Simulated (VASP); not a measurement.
# ZrB (Fm-3m) in VASP: equation of state

Aim: energy against volume of ZrB in PBEsol, for its equilibrium volume and stiffness.

Program: VASP 6.6.1. These are calculated values, not measurements. Logs are shortened: lines on timing, memory, paths and dates and some standing lists are left out, and cuts for length are marked.

## (1) The crystal as given

The structure is cubic, space group Fm-3m (No. 225). The conventional cell has a = 4.650 Å, b = 4.650 Å, c = 4.650 Å, α = 90.00°, β = 90.00°, γ = 90.00°. Zr (site symmetry m-3m) has 6 B at 2.33 Å as nearest neighbours. B (site symmetry m-3m) has 6 Zr at 2.33 Å as nearest neighbours.

## (2) Equation of state, PBEsol, 11.81 Å³/atom (volume scaled by 0.94)

File INCAR:

```
  PREC = Accurate
  ENCUT = 520
  EDIFF = 1E-7
  ISMEAR = -1
  SIGMA = 0.05
  LREAL = F
  LASPH = T
  NELM = 60
  ALGO = Normal
  ISIF = 2
  LWAVE = F
  LCHARG = F
  GGA = PS
  NBANDS = 14
```

File KPOINTS:

```
regular mesh
0
Gamma
  10 10 10
```

File POSCAR:

```
ZrB
1.0
    0.0000000000      2.2775377028      2.2775377028
    2.2775377028      0.0000000000      2.2775377028
    2.2775377028      2.2775377028      0.0000000000
Zr B
1 1
Direct
    0.0000000000      0.0000000000      0.0000000000
    0.5000000000      0.5000000000      0.5000000000
```

Potentials or basis: VASP PAW PBE potentials, release 64 (Zr_sv, B).

Launch:

```sh
$ cat potpaw_PBE.64/Zr_sv/POTCAR potpaw_PBE.64/B/POTCAR > POTCAR
$ mpirun -np 1 vasp_std > vasp.out
```

OUTCAR:

```text
PREC = Accurate
   ENCUT = 520
   EDIFF = 1E-7
   ISMEAR = -1
   LREAL = F
   LASPH = T
   NELM = 60
   ISIF = 2
   GGA = PS

 Found     47 irreducible k-points:

 Following reciprocal coordinates:
            Coordinates               Weight
  0.000000  0.000000  0.000000      1.000000
  0.100000  0.000000  0.000000      8.000000
  0.200000  0.000000  0.000000      8.000000
  0.300000  0.000000  0.000000      8.000000
  0.400000  0.000000  0.000000      8.000000
  0.500000  0.000000  0.000000      4.000000
   k-points           NKPTS =     47   k-points in BZ     NKDIM =     47   number of bands    NBANDS=     14
   number of dos      NEDOS =    301   number of ions     NIONS =      2
   total plane-waves  NPLWV =  13824
   dimension x,y,z NGX =    24 NGY =   24 NGZ =   24
   dimension x,y,z NGXF=    48 NGYF=   48 NGZF=   48
   ions per type =               1   1
   NGX,Y,Z   is equivalent  to a cutoff of  12.39, 12.39, 12.39 a.u.
   NGXF,Y,Z  is equivalent  to a cutoff of  24.77, 24.77, 24.77 a.u.
 SYSTEM =  unknown system
   PREC   = accura    normal or accurate (medium, high low for compatibility)
   ISTART =      0    job   : 0-new  1-cont  2-samecut
   ICHARG =      2    charge: 1-file 2-atom 10-const
   ISPIN  =      1    spin polarized calculation?
   LNONCOLLINEAR =      F non collinear calculations
   LSORBIT =      F    spin-orbit coupling
   LASPH  =      T    aspherical Exc in radial PAW
   ENCUT  =  520.0 eV  38.22 Ry    6.18 a.u.   5.99  5.99  5.99*2*pi/ulx,y,z
   NELM   =     60;   NELMIN=  2; NELMDL= -5     # of ELM steps
   EDIFF  = 0.1E-06   stopping-criterion for ELM
   LREAL  =      F    real-space projection
   EDIFFG = 0.1E-05   stopping-criterion for IOM
   NSW    =      0    number of steps for IOM
   IBRION =     -1    ionic relax: 0-MD 1-quasi-New 2-CG
   NFREE  =      0    steps in history (QN), initial steepest desc. (CG)
   ISIF   =      2    stress and relaxation
   ISYM   =      2    0-nonsym 1-usesym 2-fastsym
   POTIM  = 0.5000    time-step for ionic-motion
   TEBEG  =    0.0;   TEEND  =   0.0 temperature during run
   PSTRESS=    0.0 pullay stress
   NELECT =      15.0000    total number of electrons
   NUPDOWN=      -1.0000    fix difference up-down
   EMIN   =  10.00;   EMAX   =-10.00  energy-range for DOS
   EFERMI =   0.00;   METHOD = LEGACY
   ISMEAR =    -1;   SIGMA  =   0.05  broadening in eV -4-tet -1-fermi 0-gaus
   EFERMI_NEDOS =   21; number of points for ismear=-14 and -15
   IALGO  =     38    algorithm
   IMIX   =      4    mixing-type and parameters
     AMIX     =   0.40;   BMIX     =  1.00
     AMIX_MAG =   1.60;   BMIX_MAG =  1.00
  volume/ion in A,a.u.               =      11.81        79.72
  Fermi-wavevector in a.u.,A,eV,Ry     =   1.407007  2.658858 26.935038  1.979669
  Thomas-Fermi vector in A             =   2.529310
   LORBIT       =      0    0 simple, 1 ext, 2 COOP (PROOUT), +10 PAW based schemes
   GGA     = PS    functional components
   LHFCALC =     F    Hartree Fock is set to
   AEXX    =    0.0000 exact exchange contribution
   IVDW    =     0    specifies the selected vdW correction
   LEPSILON=     F    determine dielectric tensor
   LRPA    =     F    only Hartree local field effects (RPA)
 non-spin polarized calculation
  energy-cutoff  :      520.00
  volume of cell :       23.63
 maximum number of plane-waves:       648
   NGX = 11   NGY = 11   NGZ = 11

 number of electron      15.0000000 magnetization

 Free energy of the ion-electron system (eV)
  ---------------------------------------------------
  ext. energy  EPLUGINS =         0.00000000
  ---------------------------------------------------
  free energy    TOTEN  =       -16.25747419 eV

  energy without entropy =      -16.25055242  energy(sigma->0) =      -16.25401330

 E-fermi :   9.5675     XC(G=0): -12.6307

 val. band max:        9.5599670366   @ k =   0.5000   0.5000   0.0000
 cond. band min:       9.6216902679   @ k =   0.5000   0.3000   0.1000
 fundamental gap:      0.0617232313
 Fermi energy:         9.5675091759

 k-point     1 :       0.0000    0.0000    0.0000
  band No.  band energies     occupation
      1     -36.8378      2.00000
      2     -14.5491      2.00000
      3     -14.5491      2.00000
      4     -14.5491      2.00000
      5       1.1821      2.00000
      6      11.5151      0.00000
      7      11.5151      0.00000
      8      11.5151      0.00000
      9      13.4898      0.00000
     10      13.4898      0.00000
     11      13.5661      0.00000
     12      13.5661      0.00000
     13      13.5661      0.00000
     14      20.8462      0.00000

 k-point     2 :       0.1000    0.0000    0.0000
  band No.  band energies     occupation
      1     -36.8228      2.00000
      2     -14.6736      2.00000
      3     -14.5602      2.00000
      4     -14.5602      2.00000
      5       1.4801      2.00000
      6      10.7253      0.00000
      7      11.2268      0.00000
      8      11.2268      0.00000
      9      12.2664      0.00000
     10      12.2664      0.00000
     11      13.9612      0.00000
     12      15.6584      0.00000
     13      15.6584      0.00000
     14      21.5692      0.00000

 k-point     3 :       0.2000    0.0000    0.0000
  band No.  band energies     occupation
      1     -36.7832      2.00000
      2     -14.9874      2.00000
      3     -14.5891      2.00000
      4     -14.5891      2.00000
      5       2.2875      2.00000
      6       9.3621      1.96767
      7       9.9576      0.00082
      8       9.9576      0.00082
      9      12.8063      0.00000
     10      12.8063      0.00000
     11      14.4646      0.00000
     12      18.0665      0.00000
     13      18.0665      0.00000
     14      23.2052      0.00000

 k-point     4 :       0.3000    0.0000    0.0000
  band No.  band energies     occupation
      1     -36.7337      2.00000
      2     -15.3543      2.00000
      3     -14.6243      2.00000
      4     -14.6243      2.00000
      5       3.3863      2.00000
      6       8.0696      2.00000
      7       8.9023      2.00000
      8       8.9023      2.00000
      9      13.9095      0.00000
     10      13.9095      0.00000
     11      15.0673      0.00000
     12      20.5538      0.00000
     13      20.5538      0.00000
     14      22.4092      0.00000

 k-point     5 :       0.4000    0.0000    0.0000
  band No.  band energies     occupation
      1     -36.6933      2.00000
      2     -15.6367      2.00000
      3     -14.6525      2.00000
      4     -14.6525      2.00000
      5       4.5069      2.00000
      6       6.9816      2.00000
      7       8.2512      2.00000
      8       8.2512      2.00000
      9      15.1239      0.00000
     10      15.1239      0.00000
     11      16.1011      0.00000
     12      20.0597      0.00000
     13      22.7306      0.00000
     14      22.7306      0.00000

 k-point     6 :       0.5000    0.0000    0.0000
  band No.  band energies     occupation
      1     -36.6777      2.00000
      2     -15.7416      2.00000
      3     -14.6632      2.00000
      4     -14.6632      2.00000
      5       5.1913      2.00000
      6       6.3399      2.00000
      7       8.0320      2.00000
      8       8.0320      2.00000
      9      15.7339      0.00000
     10      15.7339      0.00000
     11      17.4851      0.00000
     12      18.1137      0.00000
     13      23.7970      0.00000
     14      23.7970      0.00000

 [... further k-points ...]

------------------------ aborting loop because EDIFF is reached ----------------------------------------

  FORCE on cell =-STRESS in cart. coord.  units (eV):
  Direction    XX          YY          ZZ          XY          YZ          ZX
  --------------------------------------------------------------------------------------
  -------------------------------------------------------------------------------------
  Total        7.1218185      7.1218185      7.1218185      0.0000000     -0.0000000      0.0000000
  in kB      482.9195235    482.9195235    482.9195235      0.0000000     -0.0000000      0.0000000
  external PRESSURE =     482.9195235 kB  Pullay stress =       0.0000000 kB

 VOLUME and BASIS-vectors are now :
 -----------------------------------------------------------------------------
  energy-cutoff  :      520.00
  volume of cell :       23.63
      direct lattice vectors                 reciprocal lattice vectors
     0.000000000  2.277537703  2.277537703    -0.219535334  0.219535334  0.219535334
     2.277537703  0.000000000  2.277537703     0.219535334 -0.219535334  0.219535334
     2.277537703  2.277537703  0.000000000     0.219535334  0.219535334 -0.219535334

 POSITION                                       TOTAL-FORCE (eV/Angst)
 -----------------------------------------------------------------------------------
      0.00000      0.00000      0.00000         0.000000     -0.000000      0.000000
      2.27754      2.27754      2.27754        -0.000000      0.000000     -0.000000
 -----------------------------------------------------------------------------------
    total drift:                                0.000000     -0.000000     -0.000000

  FREE ENERGIE OF THE ION-ELECTRON SYSTEM (eV)
  ---------------------------------------------------
  free  energy   TOTEN  =       -16.2574741899 eV

  energy  without entropy=      -16.2505524177  energy(sigma->0) =      -16.25401330
```

It took 19 s on 1 thread of AMD EPYC 7R43 (Zen 3), shared host; peak memory 0.11 GiB.

Results:

```
Free energy            : -16.2575 eV
Pressure               : 48.3 GPa
Band gap on the k mesh : none (metal or under the smearing width)
```

Caveat: the PAW data sets were made with another functional, which shifts forces and pressure a little.

## (3) Equation of state, PBEsol, 12.07 Å³/atom (volume scaled by 0.96)

INCAR is that of step 2.

KPOINTS is that of step 2.

File POSCAR:

```
ZrB
1.0
    0.0000000000      2.2935772291      2.2935772291
    2.2935772291      0.0000000000      2.2935772291
    2.2935772291      2.2935772291      0.0000000000
Zr B
1 1
Direct
    0.0000000000      0.0000000000      0.0000000000
    0.5000000000      0.5000000000      0.5000000000
```

Potentials or basis: VASP PAW PBE potentials, release 64 (Zr_sv, B).

Launch:

```sh
$ cat potpaw_PBE.64/Zr_sv/POTCAR potpaw_PBE.64/B/POTCAR > POTCAR
$ mpirun -np 1 vasp_std > vasp.out
```

Run time: 22 s. Hardware: 1 thread of AMD EPYC 7R43 (Zen 3), shared host; peak memory 0.11 GiB.

It converged, with:

| Item | Value |
| --- | --- |
| Free energy | -16.3986 eV |
| Pressure | 41.5 GPa |
| Band gap on the k mesh | none (metal or under the smearing width) |

Caveat: the PAW data sets were made with another functional, which shifts forces and pressure a little.

## (4) Equation of state, PBEsol, 12.32 Å³/atom (volume scaled by 0.98)

INCAR is that of step 3.

KPOINTS is that of step 3.

File POSCAR:

```
ZrB
1.0
    0.0000000000      2.3093955030      2.3093955030
    2.3093955030      0.0000000000      2.3093955030
    2.3093955030      2.3093955030      0.0000000000
Zr B
1 1
Direct
    0.0000000000      0.0000000000      0.0000000000
    0.5000000000      0.5000000000      0.5000000000
```

Launch:

```sh
$ cat potpaw_PBE.64/Zr_sv/POTCAR potpaw_PBE.64/B/POTCAR > POTCAR
$ mpirun -np 1 vasp_std > vasp.out
```

Run time: 21 s. Hardware: 1 thread of AMD EPYC 7R43 (Zen 3), shared host; peak memory 0.11 GiB.

It converged, with:

- Free energy: -16.5191 eV
- Pressure: 35.2 GPa
- Band gap on the k mesh: none (metal or under the smearing width)

Caveat: the PAW data sets were made with another functional, which shifts forces and pressure a little.

## (5) Equation of state, PBEsol, 12.82 Å³/atom (volume scaled by 1.02)

INCAR is that of step 4.

KPOINTS is that of step 4.

File POSCAR:

```
ZrB
1.0
    0.0000000000      2.3403977997      2.3403977997
    2.3403977997      0.0000000000      2.3403977997
    2.3403977997      2.3403977997      0.0000000000
Zr B
1 1
Direct
    0.0000000000      0.0000000000      0.0000000000
    0.5000000000      0.5000000000      0.5000000000
```

Launch:

```sh
$ cat potpaw_PBE.64/Zr_sv/POTCAR potpaw_PBE.64/B/POTCAR > POTCAR
$ mpirun -np 1 vasp_std > vasp.out
```

It took 31 s on 1 thread of AMD EPYC 7R43 (Zen 3), shared host; peak memory 0.13 GiB.

Results (log left out):

```
Free energy            : -16.7054 eV
Pressure               : 24.2 GPa
Band gap on the k mesh : none (metal or under the smearing width)
```

Caveat: the PAW data sets were made with another functional, which shifts forces and pressure a little.

## (6) Equation of state, PBEsol, 13.07 Å³/atom (volume scaled by 1.04)

INCAR is that of step 5.

KPOINTS is that of step 5.

File POSCAR:

```
ZrB
1.0
    0.0000000000      2.3555956139      2.3555956139
    2.3555956139      0.0000000000      2.3555956139
    2.3555956139      2.3555956139      0.0000000000
Zr B
1 1
Direct
    0.0000000000      0.0000000000      0.0000000000
    0.5000000000      0.5000000000      0.5000000000
```

Potentials or basis: VASP PAW PBE potentials, release 64 (Zr_sv, B).

Launch:

```sh
$ cat potpaw_PBE.64/Zr_sv/POTCAR potpaw_PBE.64/B/POTCAR > POTCAR
$ mpirun -np 1 vasp_std > vasp.out
```

Wall time 30 s (1 thread of AMD EPYC 7R43 (Zen 3), shared host); peak memory 0.13 GiB.

Results (log left out):

```
Free energy            : -16.7740 eV
Pressure               : 19.4 GPa
Band gap on the k mesh : none (metal or under the smearing width)
```

Caveat: the PAW data sets were made with another functional, which shifts forces and pressure a little.

## (7) Equation of state, PBEsol, 13.32 Å³/atom (volume scaled by 1.06)

INCAR is that of step 6.

KPOINTS is that of step 6.

File POSCAR:

```
ZrB
1.0
    0.0000000000      2.3705998121      2.3705998121
    2.3705998121      0.0000000000      2.3705998121
    2.3705998121      2.3705998121      0.0000000000
Zr B
1 1
Direct
    0.0000000000      0.0000000000      0.0000000000
    0.5000000000      0.5000000000      0.5000000000
```

Launch:

```sh
$ cat potpaw_PBE.64/Zr_sv/POTCAR potpaw_PBE.64/B/POTCAR > POTCAR
$ mpirun -np 1 vasp_std > vasp.out
```

Wall time 30 s (1 thread of AMD EPYC 7R43 (Zen 3), shared host); peak memory 0.13 GiB.

The run converged. Its results:

* Free energy: -16.8281 eV
* Pressure: 15.0 GPa
* Band gap on the k mesh: none (metal or under the smearing width)

Caveat: the PAW data sets were made with another functional, which shifts forces and pressure a little.

## (8) Equation of state, PBEsol

Potentials or basis: VASP PAW PBE potentials, release 64 (Zr_sv, B).

This step only gathers the single runs of the series.

Results:

```yaml
Equilibrium_volume: "14.38 Å³/atom (rough: see the caveat)"
Bulk_modulus: 172 GPa (rough)
```

Energy against volume, from the lowest point:
```
volume (Å³/atom)  energy (meV/atom)
          11.814             285.33
          12.065             214.79
          12.317             154.49
          12.568             103.61
          12.819              61.38
          13.071              27.06
          13.322               0.00
```

Caveat: the minimum lies near or beyond the end of the volumes run; the PAW data sets were made with another functional, which shifts forces and pressure a little.
